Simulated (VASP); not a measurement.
# ScF3 (R-3c) in VASP: single point with LDA

Aim: the single point of ScF3 with LDA.

Everything below comes from runs of VASP 6.6.1. Logs are shortened: lines on timing, memory, paths and dates and some standing lists are left out, and cuts for length are marked.

## 1. Starting point

It takes space group R-3c (No. 167, trigonal). The conventional cell has a = 5.619 Å, b = 5.619 Å, c = 13.759 Å, α = 90.00°, β = 90.00°, γ = 120.00°. Sc (site symmetry -3) is surrounded by 6 F at 1.99 Å. F (site symmetry 2) has 2 Sc at 1.99 Å as nearest neighbours.

The cell is a database's computed one.

## 2. Single point, LDA

INCAR

```
  ALGO = Normal
  EDIFF = 1E-6
  ENCUT = 520
  ISIF = 2
  ISMEAR = -1
  LASPH = T
  LCHARG = T
  LELF = T
  LREAL = F
  LVHAR = T
  LWAVE = F
  NBANDS = 42
  NELM = 80
  PREC = Accurate
  SIGMA = 0.01
```

KPOINTS

```
k-points
0
Gamma
  2 2 2
```

POSCAR

```
ScF3
1.0
    2.8093170112      1.6219599504      4.5862968804
   -2.8093170112      1.6219599504      4.5862968804
    0.0000000000     -3.2439198475      4.5862968992
Sc F
2 6
Direct
    0.5000000000      0.5000000000      0.5000000000
    0.0000000000      0.0000000000      0.0000000000
    0.7431930200      0.2500000000      0.7568069800
    0.2500000000      0.7568069800      0.7431930200
    0.7568069800      0.7431930200      0.2500000000
    0.2568069800      0.7500000000      0.2431930200
    0.7500000000      0.2431930200      0.2568069800
    0.2431930200      0.2568069800      0.7500000000
```

Potentials or basis: VASP PAW LDA potentials, release 64 (Sc_sv, F).

The run is started by

```console
cat potpaw_LDA.64/Sc_sv/POTCAR potpaw_LDA.64/F/POTCAR > POTCAR
mpirun -np 1 vasp_std > vasp.out
```

OUTCAR:

```text
EDIFF = 1E-6
   ENCUT = 520
   ISIF = 2
   ISMEAR = -1
   LASPH = T
   LREAL = F
   NELM = 80
   PREC = Accurate

 ion  position               nearest neighbor table
   1  0.500  0.500  0.500-   3 1.99   6 1.99   4 1.99   7 1.99   5 1.99   8 1.99
   2  0.000  0.000  0.000-   4 1.99   7 1.99   6 1.99   3 1.99   5 1.99   8 1.99
   3  0.743  0.250  0.757-   1 1.99   2 1.99
   4  0.250  0.757  0.743-   2 1.99   1 1.99
   5  0.757  0.743  0.250-   1 1.99   2 1.99
   6  0.257  0.750  0.243-   1 1.99   2 1.99
   7  0.750  0.243  0.257-   2 1.99   1 1.99
   8  0.243  0.257  0.750-   1 1.99   2 1.99

  LATTYP: Found a trigonal (rhomboedric) cell.
 ALAT       =     5.6175737846
 COS(alpha) =     0.4998112463

  Lattice vectors:

 A1 = (   2.8093170112,   1.6219599504,   4.5862968804)
 A2 = (  -2.8093170112,   1.6219599504,   4.5862968804)
 A3 = (   0.0000000000,  -3.2439198475,   4.5862968992)

Analysis of symmetry for initial positions (statically):
=====================================================================
 Subroutine PRICEL returns:
 Original cell was already a primitive cell.

 Routine SETGRP: Setting up the symmetry group for a
 trigonal (rhombohedral) supercell.

 Subroutine GETGRP returns: Found 12 space group operations
 (whereof  6 operations were pure point group operations)
 out of a pool of 12 trial point group operations.

The static configuration has the point symmetry S_6 .
 The point group associated with its full space group is D_3d.

Analysis of symmetry for dynamics (positions and initial velocities):
=====================================================================
 Subroutine PRICEL returns:
 Original cell was already a primitive cell.

 Routine SETGRP: Setting up the symmetry group for a
 trigonal (rhombohedral) supercell.

 Subroutine GETGRP returns: Found 12 space group operations
 (whereof  6 operations were pure point group operations)
 out of a pool of 12 trial point group operations.

The dynamic configuration has the point symmetry S_6 .
 The point group associated with its full space group is D_3d.

 Subroutine INISYM returns: Found 12 space group operations
 (whereof  6 operations are pure point group operations),
 and found     1 'primitive' translations

----------------------------------------------------------------------------------------

                                     Primitive cell

  volume of cell :     125.3875

  direct lattice vectors                    reciprocal lattice vectors
     2.809317011  1.621959950  4.586296880     0.177979202  0.102756341  0.072680278
    -2.809317011  1.621959950  4.586296880    -0.177979202  0.102756341  0.072680278
     0.000000000 -3.243919847  4.586296899     0.000000000 -0.205512680  0.072680279

  length of vectors
     5.617573785  5.617573785  5.617573785     0.217985974  0.217985974  0.217985974

  position of ions in fractional coordinates (direct lattice)
     0.500000000  0.500000000  0.500000000
     0.000000000  0.000000000  0.000000000
     0.743193020  0.250000000  0.756806980
     0.250000000  0.756806980  0.743193020
     0.756806980  0.743193020  0.250000000
     0.256806980  0.750000000  0.243193020
     0.750000000  0.243193020  0.256806980
     0.243193020  0.256806980  0.750000000

  ion indices of the primitive-cell ions
   primitive index   ion index
                 1           1
                 2           2
                 3           3
                 4           4
                 5           5
                 6           6
                 7           7
                 8           8

----------------------------------------------------------------------------------------

 KPOINTS: k-points

Automatic generation of k-mesh.
 Grid dimensions read from file:
 generate k-points for:    2    2    2

 Generating k-lattice:

  Cartesian coordinates                     Fractional coordinates (reciprocal lattice)
     0.088989601  0.051378170  0.036340139     0.500000000  0.000000000  0.000000000
    -0.088989601  0.051378170  0.036340139     0.000000000  0.500000000  0.000000000
     0.000000000 -0.102756340  0.036340139     0.000000000  0.000000000  0.500000000

  Length of vectors
     0.108992987  0.108992987  0.108992987

  Shift w.r.t. Gamma in fractional coordinates (k-lattice)
     0.000000000  0.000000000  0.000000000

 Subroutine IBZKPT returns following result:
 ===========================================

 Found      4 irreducible k-points:

 Following reciprocal coordinates:
            Coordinates               Weight
  0.000000  0.000000  0.000000      1.000000
  0.500000 -0.000000  0.000000      3.000000
  0.500000  0.500000  0.000000      3.000000
  0.500000  0.500000  0.500000      1.000000
   k-points           NKPTS =      4   k-points in BZ     NKDIM =      4   number of bands    NBANDS=     42
   number of dos      NEDOS =    301   number of ions     NIONS =      8
   total plane-waves  NPLWV =  74088
   dimension x,y,z NGX =    42 NGY =   42 NGZ =   42
   dimension x,y,z NGXF=    84 NGYF=   84 NGZF=   84
   ions per type =               2   6
   NGX,Y,Z   is equivalent  to a cutoff of  12.43, 12.43, 12.43 a.u.
   NGXF,Y,Z  is equivalent  to a cutoff of  24.86, 24.86, 24.86 a.u.
 SYSTEM =  unknown system
   PREC   = accura    normal or accurate (medium, high low for compatibility)
   ISTART =      0    job   : 0-new  1-cont  2-samecut
   ICHARG =      2    charge: 1-file 2-atom 10-const
   ISPIN  =      1    spin polarized calculation?
   LNONCOLLINEAR =      F non collinear calculations
   LSORBIT =      F    spin-orbit coupling
   LASPH  =      T    aspherical Exc in radial PAW
   ENCUT  =  520.0 eV  38.22 Ry    6.18 a.u.  10.44 10.44 10.44*2*pi/ulx,y,z
   NELM   =     80;   NELMIN=  2; NELMDL= -5     # of ELM steps
   EDIFF  = 0.1E-05   stopping-criterion for ELM
   LREAL  =      F    real-space projection
   EDIFFG = 0.1E-04   stopping-criterion for IOM
   NSW    =      0    number of steps for IOM
   IBRION =     -1    ionic relax: 0-MD 1-quasi-New 2-CG
   NFREE  =      0    steps in history (QN), initial steepest desc. (CG)
   ISIF   =      2    stress and relaxation
   ISYM   =      2    0-nonsym 1-usesym 2-fastsym
   POTIM  = 0.5000    time-step for ionic-motion
   TEBEG  =    0.0;   TEEND  =   0.0 temperature during run
   PSTRESS=    0.0 pullay stress
   NELECT =      64.0000    total number of electrons
   NUPDOWN=      -1.0000    fix difference up-down
   EMIN   =  10.00;   EMAX   =-10.00  energy-range for DOS
   EFERMI =   0.00;   METHOD = LEGACY
   ISMEAR =    -1;   SIGMA  =   0.01  broadening in eV -4-tet -1-fermi 0-gaus
   EFERMI_NEDOS =   21; number of points for ismear=-14 and -15
   IALGO  =     38    algorithm
   IMIX   =      4    mixing-type and parameters
     AMIX     =   0.40;   BMIX     =  1.00
     AMIX_MAG =   1.60;   BMIX_MAG =  1.00
  volume/ion in A,a.u.               =      15.67       105.77
  Fermi-wavevector in a.u.,A,eV,Ry     =   1.308328  2.472382 23.289404  1.711723
  Thomas-Fermi vector in A             =   2.439003
   LORBIT       =      0    0 simple, 1 ext, 2 COOP (PROOUT), +10 PAW based schemes
   GGA     = CA    functional components
   LHFCALC =     F    Hartree Fock is set to
   AEXX    =    0.0000 exact exchange contribution
   IVDW    =     0    specifies the selected vdW correction
   LEPSILON=     F    determine dielectric tensor
   LRPA    =     F    only Hartree local field effects (RPA)
 non-spin polarized calculation
  energy-cutoff  :      520.00
  volume of cell :      125.39
 maximum number of plane-waves:      3383
 NGX is ok and might be reduce to    42
   NGX = 21   NGY = 21   NGZ = 21

 number of electron      63.9999994 magnetization

 Free energy of the ion-electron system (eV)
  ---------------------------------------------------
  ext. energy  EPLUGINS =         0.00000000
  ---------------------------------------------------
  free energy    TOTEN  =       -59.15555086 eV

  energy without entropy =      -59.15555086  energy(sigma->0) =      -59.15555086

 E-fermi :  -3.4218     XC(G=0):  -9.0077

 val. band max:       -3.7195594094   @ k =   0.0000   0.0000   0.0000
 cond. band min:       2.6055257082   @ k =   0.0000   0.0000   0.0000
 fundamental gap:      6.3250851176
 Fermi energy:        -3.4217714237

 k-point     1 :       0.0000    0.0000    0.0000
  band No.  band energies     occupation
      1     -48.8091      2.00000
      2     -48.7906      2.00000
      3     -28.3692      2.00000
      4     -28.3692      2.00000
      5     -28.3687      2.00000
      6     -27.8758      2.00000
[... 34 lines left out ...]
     41       4.5132      0.00000
     42       7.5873      0.00000

 k-point     2 :       0.5000   -0.0000    0.0000
  band No.  band energies     occupation
      1     -48.7998      2.00000
      2     -48.7998      2.00000
      3     -28.1462      2.00000
      4     -28.1462      2.00000
      5     -28.1406      2.00000
      6     -28.1406      2.00000
[... 34 lines left out ...]
     41       5.9952      0.00000
     42       6.1606      0.00000

 k-point     3 :       0.5000    0.5000    0.0000
  band No.  band energies     occupation
      1     -48.8029      2.00000
      2     -48.7967      2.00000
      3     -28.3828      2.00000
      4     -28.3761      2.00000
      5     -28.3757      2.00000
      6     -27.8704      2.00000
[... 34 lines left out ...]
     41       5.7425      0.00000
     42       6.5003      0.00000

 k-point     4 :       0.5000    0.5000    0.5000
  band No.  band energies     occupation
      1     -48.7998      2.00000
      2     -48.7998      2.00000
      3     -28.1460      2.00000
      4     -28.1460      2.00000
      5     -28.1406      2.00000
      6     -28.1406      2.00000
[... 34 lines left out ...]
     41       6.1580      0.00000
     42       6.1595      0.00000

------------------------ aborting loop because EDIFF is reached ----------------------------------------

  FORCE on cell =-STRESS in cart. coord.  units (eV):
  Direction    XX          YY          ZZ          XY          YZ          ZX
  --------------------------------------------------------------------------------------
  -------------------------------------------------------------------------------------
  Total        0.6064067      0.6064067      0.6199090     -0.0000000      0.0000000      0.0000000
  in kB        7.7485476      7.7485476      7.9210771     -0.0000000      0.0000000      0.0000000
  external PRESSURE =       7.8060574 kB  Pullay stress =       0.0000000 kB

 VOLUME and BASIS-vectors are now :
 -----------------------------------------------------------------------------
  energy-cutoff  :      520.00
  volume of cell :      125.39
      direct lattice vectors                 reciprocal lattice vectors
     2.809317011  1.621959950  4.586296880     0.177979202  0.102756341  0.072680278
    -2.809317011  1.621959950  4.586296880    -0.177979202  0.102756341  0.072680278
     0.000000000 -3.243919847  4.586296899     0.000000000 -0.205512680  0.072680279

 POSITION                                       TOTAL-FORCE (eV/Angst)
 -----------------------------------------------------------------------------------
      0.00000      0.00000      6.87945         0.000000      0.000000      0.000000
      0.00000      0.00000      0.00000         0.000000      0.000000      0.000000
      1.38554     -0.84410      8.02602        -0.002325     -0.004028      0.000000
     -1.42378     -0.77786      8.02602        -0.002325      0.004028     -0.000000
      0.03825      1.62196      8.02602         0.004651      0.000000      0.000000
     -1.38554      0.84410      5.73287         0.002325      0.004028     -0.000000
      1.42378      0.77786      5.73287         0.002325     -0.004028      0.000000
     -0.03825     -1.62196      5.73287        -0.004651     -0.000000     -0.000000
 -----------------------------------------------------------------------------------
    total drift:                                0.000000      0.000000     -0.000000

  FREE ENERGIE OF THE ION-ELECTRON SYSTEM (eV)
  ---------------------------------------------------
  free  energy   TOTEN  =       -59.1555508589 eV

  energy  without entropy=      -59.1555508589  energy(sigma->0) =      -59.15555086
```

Wall time 17 s (1 thread of Intel Xeon 6975P-C (Granite Rapids), shared host); peak memory 0.2 GiB.

What came out:

| Item | Value |
| --- | --- |
| Free energy | -59.1556 eV |
| Pressure | 0.8 GPa |
| Largest force | 0.005 eV/Å |
| Band gap on the k mesh | 6.33 eV |

Forces in eV/Å, atoms in the order of the input:
```
Sc   0.000  0.000  0.000
Sc   0.000  0.000  0.000
F   -0.002 -0.004  0.000
F   -0.002  0.004  0.000
F    0.005  0.000  0.000
F    0.002  0.004  0.000
F    0.002 -0.004  0.000
F   -0.005  0.000  0.000
```

Caveat: the k mesh is coarse (spacing up to 0.68 Å⁻¹), so the values aren't converged. A k mesh can miss the band edges.
